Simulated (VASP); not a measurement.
# NaSi11N15 (a cell with a defect) in VASP: single point with PBE

Aim: the single point of NaSi11N15 (a cell with a defect) with PBE.

Everything below comes from runs of VASP 6.6.1. Logs are shortened: lines on timing, memory, paths and dates and some standing lists are left out, and cuts for length are marked.

## (1) The cell of the first run

The cell holds a defect, 27 atoms: a = 7.663 Å, b = 7.663 Å, c = 5.852 Å, α = 90.00°, β = 90.00°, γ = 120.00°.

## (2) Single point, PBE

Input file INCAR:

```
ALGO = Normal ; EDIFF = 1E-6
ENCUT = 520 ; GGA = PE
GGA_COMPAT = F ; ISIF = 2
ISMEAR = -1 ; LASPH = T
LCHARG = F ; LREAL = F
LWAVE = F ; NBANDS = 82
NELM = 120 ; PREC = Accurate
SIGMA = 0.01
```

Input file KPOINTS:

```
k-points
0
Gamma
  1 1 1
```

Input file POSCAR:

```
NaSi11N15
1.0
    7.6633883346      0.0000000000      0.0000000000
   -3.8316941673      6.6366889768      0.0000000000
    0.0000000000      0.0000000000      5.8522779955
Si N Na
11 15 1
Direct
    0.2174026451      0.8153701259      0.3640849910
    0.3896072868      0.2344134494      0.1260106806
    0.8021669193      0.5798022584      0.1260471186
    0.1764070683      0.3943406667      0.3706514362
    0.5775867327      0.7634357786      0.3642840003
    0.7633308968      0.1824976577      0.1255548593
    0.2175438266      0.8153207236      0.8848950722
    0.9355937977      0.7470069963      0.6253644741
    0.1776270921      0.3947476739      0.8774517305
    0.5776062742      0.7633624371      0.8846061074
    0.8101988234      0.0830385864      0.6248824642
    0.3229067353      0.6621203812      0.3785909882
    0.6512604471      0.3251896161      0.1292579439
    0.9523157544      0.6582332783      0.3631795203
    0.2940102748      0.9666359652      0.1246632332
    0.6665623149      0.7053415598      0.1247262365
    0.3392500975      0.3143252510      0.3685601426
    0.0221303757      0.3301745706      0.1234215791
    0.6851097271      0.0280862579      0.3687595785
    0.3230947600      0.6622257759      0.8645773499
    0.9518942049      0.6586870735      0.8881795790
    0.2039430610      0.9173367314      0.6249221811
    0.7195551855      0.7793663484      0.6247817851
    0.3446534197      0.3195701231      0.8835923661
    0.0236273809      0.3098862354      0.6247924975
    0.6843653959      0.0287066289      0.8808263495
    0.5147003031      0.2500524755      0.6244196796
```

Potentials or basis: VASP PAW PBE potentials, release 64 (Si, N, Na_pv).

Started as:

```console
$ cat potpaw_PBE.64/Si/POTCAR potpaw_PBE.64/N/POTCAR potpaw_PBE.64/Na_pv/POTCAR > POTCAR
$ mpirun -np 1 vasp_gam > vasp.out
```

OUTCAR:

```text
EDIFF = 1E-6
   ENCUT = 520
   GGA = PE
   ISIF = 2
   ISMEAR = -1
   LASPH = T
   LREAL = F
   NELM = 120
   PREC = Accurate

 ion  position               nearest neighbor table
   1  0.217  0.815  0.364-  15 1.72  12 1.73  22 1.74  14 1.77   8 2.48   7 2.80   5 2.98   7 3.05
                             4 3.08   3 3.10   2 3.12
   2  0.390  0.234  0.126-  17 1.67  24 1.67  13 1.76  15 1.80   4 2.87   9 2.87   3 2.94   6 3.08
                             1 3.12   7 3.13
   3  0.802  0.580  0.126-  13 1.70  14 1.71  21 1.71  16 1.73   6 2.91   2 2.94   5 3.05  10 3.06
                             1 3.10   7 3.10
   4  0.176  0.394  0.371-  17 1.64  18 1.78  12 1.78  25 1.80   2 2.87   9 2.89   5 2.96   9 2.97
                            11 3.01   1 3.08   6 3.09
   5  0.578  0.763  0.364-  12 1.70  16 1.71  19 1.77  23 1.84  11 2.67  10 2.81   4 2.96   1 2.98
                            10 3.05   3 3.05   6 3.12
   6  0.763  0.182  0.126-  13 1.69  18 1.72  19 1.75  26 1.76   3 2.91   2 3.08  11 3.09  11 3.09
                             4 3.09   9 3.11   5 3.12  10 3.12
   7  0.218  0.815  0.885-  15 1.73  20 1.73  22 1.74  21 1.77   8 2.47   1 2.80  10 2.98   1 3.05
                             9 3.08   3 3.10   2 3.13
   8  0.936  0.747  0.625-  14 1.71  21 1.71  23 1.79  22 1.80   7 2.47   1 2.48
   9  0.178  0.395  0.877-  24 1.65  18 1.77  20 1.78  25 1.80   2 2.87   4 2.89  10 2.95   4 2.97
                            11 3.02   7 3.08   6 3.11
  10  0.578  0.763  0.885-  20 1.70  16 1.71  26 1.77  23 1.84  11 2.67   5 2.81   9 2.95   7 2.98
                             5 3.05   3 3.06   6 3.12
  11  0.810  0.083  0.625-  25 1.69  19 1.71  26 1.72  23 2.07  10 2.67   5 2.67   4 3.01   9 3.02
                             6 3.09   6 3.09
  12  0.323  0.662  0.379-   5 1.70   1 1.73   4 1.78
  13  0.651  0.325  0.129-   6 1.69   3 1.70   2 1.76
  14  0.952  0.658  0.363-   3 1.71   8 1.71   1 1.77
  15  0.294  0.967  0.125-   1 1.72   7 1.73   2 1.80
  16  0.667  0.705  0.125-   5 1.71  10 1.71   3 1.73
  17  0.339  0.314  0.369-   4 1.64   2 1.67  27 2.23
  18  0.022  0.330  0.123-   6 1.72   9 1.77   4 1.78
  19  0.685  0.028  0.369-  11 1.71   6 1.75   5 1.77
  20  0.323  0.662  0.865-  10 1.70   7 1.73   9 1.78
  21  0.952  0.659  0.888-   8 1.71   3 1.71   7 1.77
  22  0.204  0.917  0.625-   7 1.74   1 1.74   8 1.80
  23  0.720  0.779  0.625-   8 1.79  10 1.84   5 1.84  11 2.07
  24  0.345  0.320  0.884-   9 1.65   2 1.67  27 2.23
  25  0.024  0.310  0.625-  11 1.69   9 1.80   4 1.80
  26  0.684  0.029  0.881-  11 1.72   6 1.76  10 1.77
  27  0.515  0.250  0.624-  17 2.23  24 2.23

  LATTYP: Found a hexagonal cell.
 ALAT       =     7.6633883346
 C/A-ratio  =     0.7636671587

  Lattice vectors:

 A1 = (   7.6633883346,   0.0000000000,   0.0000000000)
 A2 = (  -3.8316941673,   6.6366889768,   0.0000000000)
 A3 = (   0.0000000000,   0.0000000000,   5.8522779955)

Analysis of symmetry for initial positions (statically):
=====================================================================
 Subroutine PRICEL returns:
 Original cell was already a primitive cell.

 Routine SETGRP: Setting up the symmetry group for a
 hexagonal supercell.

 Subroutine GETGRP returns: Found  1 space group operations
 (whereof  1 operations were pure point group operations)
 out of a pool of 24 trial point group operations.

The static configuration has the point symmetry C_1 .

Analysis of symmetry for dynamics (positions and initial velocities):
=====================================================================
 Subroutine PRICEL returns:
 Original cell was already a primitive cell.

 Routine SETGRP: Setting up the symmetry group for a
 hexagonal supercell.

 Subroutine GETGRP returns: Found  1 space group operations
 (whereof  1 operations were pure point group operations)
 out of a pool of 24 trial point group operations.

The dynamic configuration has the point symmetry C_1 .

 Subroutine INISYM returns: Found  1 space group operations
 (whereof  1 operations are pure point group operations),
 and found     1 'primitive' translations

----------------------------------------------------------------------------------------

                                     Primitive cell

  volume of cell :     297.6441

  direct lattice vectors                    reciprocal lattice vectors
     7.663388335  0.000000000  0.000000000     0.130490581  0.075338772  0.000000000
    -3.831694167  6.636688977  0.000000000     0.000000000  0.150677545  0.000000000
     0.000000000  0.000000000  5.852277995     0.000000000  0.000000000  0.170873633

  length of vectors
     7.663388335  7.663388335  5.852277995     0.150677545  0.150677545  0.170873633

  position of ions in fractional coordinates (direct lattice)
     0.217402645  0.815370126  0.364084991
     0.389607287  0.234413449  0.126010681
     0.802166919  0.579802258  0.126047119
     0.176407068  0.394340667  0.370651436
     0.577586733  0.763435779  0.364284000
     0.763330897  0.182497658  0.125554859
[... 19 lines left out ...]
     0.684365396  0.028706629  0.880826349
     0.514700303  0.250052475  0.624419680

  ion indices of the primitive-cell ions
   primitive index   ion index
                 1           1
                 2           2
                 3           3
                 4           4
                 5           5
                 6           6
[... 19 lines left out ...]
                26          26
                27          27

----------------------------------------------------------------------------------------

 KPOINTS: k-points

Automatic generation of k-mesh.
 Grid dimensions read from file:
 generate k-points for:    1    1    1

 Generating k-lattice:

  Cartesian coordinates                     Fractional coordinates (reciprocal lattice)
     0.130490581  0.075338772  0.000000000     1.000000000 -0.000000000  0.000000000
     0.000000000  0.150677545  0.000000000     0.000000000  1.000000000  0.000000000
     0.000000000  0.000000000  0.170873633     0.000000000  0.000000000  1.000000000

  Length of vectors
     0.150677545  0.150677545  0.170873633

  Shift w.r.t. Gamma in fractional coordinates (k-lattice)
     0.000000000  0.000000000  0.000000000

 Subroutine IBZKPT returns following result:
 ===========================================

 Found      1 irreducible k-points:

 Following reciprocal coordinates:
            Coordinates               Weight
  0.000000  0.000000  0.000000      1.000000
   k-points           NKPTS =      1   k-points in BZ     NKDIM =      1   number of bands    NBANDS=     82
   number of dos      NEDOS =    301   number of ions     NIONS =     27
   total plane-waves  NPLWV = 172800
   dimension x,y,z NGX =    60 NGY =   60 NGZ =   48
   dimension x,y,z NGXF=   120 NGYF=  120 NGZF=   96
   ions per type =              11  15   1
   NGX,Y,Z   is equivalent  to a cutoff of  13.02, 13.02, 13.64 a.u.
   NGXF,Y,Z  is equivalent  to a cutoff of  26.03, 26.03, 27.27 a.u.
 SYSTEM =  unknown system
   PREC   = accura    normal or accurate (medium, high low for compatibility)
   ISTART =      0    job   : 0-new  1-cont  2-samecut
   ICHARG =      2    charge: 1-file 2-atom 10-const
   ISPIN  =      1    spin polarized calculation?
   LNONCOLLINEAR =      F non collinear calculations
   LSORBIT =      F    spin-orbit coupling
   LASPH  =      T    aspherical Exc in radial PAW
   ENCUT  =  520.0 eV  38.22 Ry    6.18 a.u.  14.25 14.25 10.88*2*pi/ulx,y,z
   NELM   =    120;   NELMIN=  2; NELMDL= -5     # of ELM steps
   EDIFF  = 0.1E-05   stopping-criterion for ELM
   LREAL  =      F    real-space projection
   EDIFFG = 0.1E-04   stopping-criterion for IOM
   NSW    =      0    number of steps for IOM
   IBRION =     -1    ionic relax: 0-MD 1-quasi-New 2-CG
   NFREE  =      0    steps in history (QN), initial steepest desc. (CG)
   ISIF   =      2    stress and relaxation
   ISYM   =      2    0-nonsym 1-usesym 2-fastsym
   POTIM  = 0.5000    time-step for ionic-motion
   TEBEG  =    0.0;   TEEND  =   0.0 temperature during run
   PSTRESS=    0.0 pullay stress
   NELECT =     126.0000    total number of electrons
   NUPDOWN=      -1.0000    fix difference up-down
   EMIN   =  10.00;   EMAX   =-10.00  energy-range for DOS
   EFERMI =   0.00;   METHOD = LEGACY
   ISMEAR =    -1;   SIGMA  =   0.01  broadening in eV -4-tet -1-fermi 0-gaus
   EFERMI_NEDOS =   21; number of points for ismear=-14 and -15
   IALGO  =     38    algorithm
   IMIX   =      4    mixing-type and parameters
     AMIX     =   0.40;   BMIX     =  1.00
     AMIX_MAG =   1.60;   BMIX_MAG =  1.00
  volume/ion in A,a.u.               =      11.02        74.39
  Fermi-wavevector in a.u.,A,eV,Ry     =   1.229228  2.322905 20.558438  1.511003
  Thomas-Fermi vector in A             =   2.364124
   LORBIT       =      0    0 simple, 1 ext, 2 COOP (PROOUT), +10 PAW based schemes
   GGA     = PE    functional components
   LHFCALC =     F    Hartree Fock is set to
   AEXX    =    0.0000 exact exchange contribution
   IVDW    =     0    specifies the selected vdW correction
   LEPSILON=     F    determine dielectric tensor
   LRPA    =     F    only Hartree local field effects (RPA)
 non-spin polarized calculation
  energy-cutoff  :      520.00
  volume of cell :      297.64
 maximum number of plane-waves:      3980
 NGX is ok and might be reduce to    60
   NGX = 29   NGY = 29   NGZ = 21

 number of electron     125.9999995 magnetization

 Free energy of the ion-electron system (eV)
  ---------------------------------------------------
  ext. energy  EPLUGINS =         0.00000000
  ---------------------------------------------------
  free energy    TOTEN  =      -206.83215796 eV

  energy without entropy =     -206.83215796  energy(sigma->0) =     -206.83215796

 E-fermi :   7.1703     XC(G=0): -10.4478

 val. band max:        6.8481456448   @ k =   0.0000   0.0000   0.0000
 cond. band min:       8.8462208458   @ k =   0.0000   0.0000   0.0000
 fundamental gap:      1.9980752010
 Fermi energy:         7.1703260359

 k-point     1 :       0.0000    0.0000    0.0000
  band No.  band energies     occupation
      1     -16.0027      2.00000
      2     -15.9426      2.00000
      3     -15.9344      2.00000
      4     -12.4869      2.00000
      5     -11.4773      2.00000
      6     -10.6474      2.00000
[... 67 lines left out ...]
     74      11.8444      0.00000
     75      11.9316      0.00000
 [bands above 75 left out]

------------------------ aborting loop because EDIFF is reached ----------------------------------------

  FORCE on cell =-STRESS in cart. coord.  units (eV):
  Direction    XX          YY          ZZ          XY          YZ          ZX
  --------------------------------------------------------------------------------------
  -------------------------------------------------------------------------------------
  Total        2.8243870      0.6415432     27.6675434     -4.3557071      0.1406506      0.2565083
  in kB       15.2032886      3.4533391    148.9305988    -23.4461751      0.7571027      1.3807489
  external PRESSURE =      55.8624089 kB  Pullay stress =       0.0000000 kB

 VOLUME and BASIS-vectors are now :
 -----------------------------------------------------------------------------
  energy-cutoff  :      520.00
  volume of cell :      297.64
      direct lattice vectors                 reciprocal lattice vectors
     7.663388335  0.000000000  0.000000000     0.130490581  0.075338772  0.000000000
    -3.831694167  6.636688977  0.000000000     0.000000000  0.150677545  0.000000000
     0.000000000  0.000000000  5.852277995     0.000000000  0.000000000  0.170873633

 POSITION                                       TOTAL-FORCE (eV/Angst)
 -----------------------------------------------------------------------------------
     -1.45821      5.41136      2.13073        -0.294044      0.082568      0.178300
      2.08751      1.55573      0.73745        -0.077559      0.115061     -0.038416
      3.92569      3.84797      0.73766        -0.079346     -0.025065     -0.061169
     -0.15912      2.61712      2.16916        -0.254482     -0.136338     -0.051531
      1.50102      5.06669      2.13189         0.307785     -0.011023     -0.010456
      5.15043      1.21118      0.73478         0.229807      0.040973     -0.106173
[... 19 lines left out ...]
      5.13456      0.19052      5.15484         0.354752      0.218845     -0.389008
      2.98622      1.65952      3.65428        -0.086761      0.071671      0.009616
 -----------------------------------------------------------------------------------
    total drift:                               -0.000311     -0.000169     -0.000067

  FREE ENERGIE OF THE ION-ELECTRON SYSTEM (eV)
  ---------------------------------------------------
  free  energy   TOTEN  =      -206.8321579561 eV

  energy  without entropy=     -206.8321579561  energy(sigma->0) =     -206.83215796
```

Run time: 67 s. Hardware: 1 thread of Intel Xeon (Emerald Rapids), shared host; peak memory 0.4 GiB.

Results:

```yaml
Free_energy: -206.8322 eV
Pressure: 5.6 GPa
Largest_force: 0.931 eV/Å
```

Forces in eV/Å, atoms in the order of the input:
```
Si  -0.294  0.083  0.178
Si  -0.078  0.115 -0.038
Si  -0.079 -0.025 -0.061
Si  -0.254 -0.136 -0.052
Si   0.308 -0.011 -0.010
Si   0.230  0.041 -0.106
Si  -0.254  0.054 -0.101
Si   0.251 -0.280  0.007
Si  -0.253 -0.106  0.062
Si   0.274 -0.049  0.029
Si  -0.259 -0.027  0.035
N   -0.075  0.009  0.102
N   -0.062  0.012 -0.062
N   -0.065  0.436  0.594
N    0.194 -0.458 -0.042
N   -0.467  0.076  0.017
N    0.089 -0.152 -0.257
N    0.161  0.133  0.058
N    0.342  0.248  0.427
N   -0.084  0.073  0.094
N   -0.020  0.416 -0.644
N   -0.283 -0.887 -0.031
N   -0.310  0.708 -0.007
N    0.079 -0.127  0.225
N    0.641 -0.435 -0.040
N    0.355  0.219 -0.389
Na  -0.087  0.072  0.010
```

Levels at points of the mesh, in eV from the Fermi level:
| k point | band 60 | band 61 | band 62 | band 63 | band 64 | band 65 | band 66 | band 67 |
| --- | --- | --- | --- | --- | --- | --- | --- | --- |
| (0.00, 0.00, 0.00) | -1.72 | -1.23 | -1.03 | -0.32 | 1.68 | 2.60 | 2.85 | 3.23 |

Caveat: the k points lie up to 1.07 Å⁻¹ apart, too coarse for converged energies, forces and pressures.
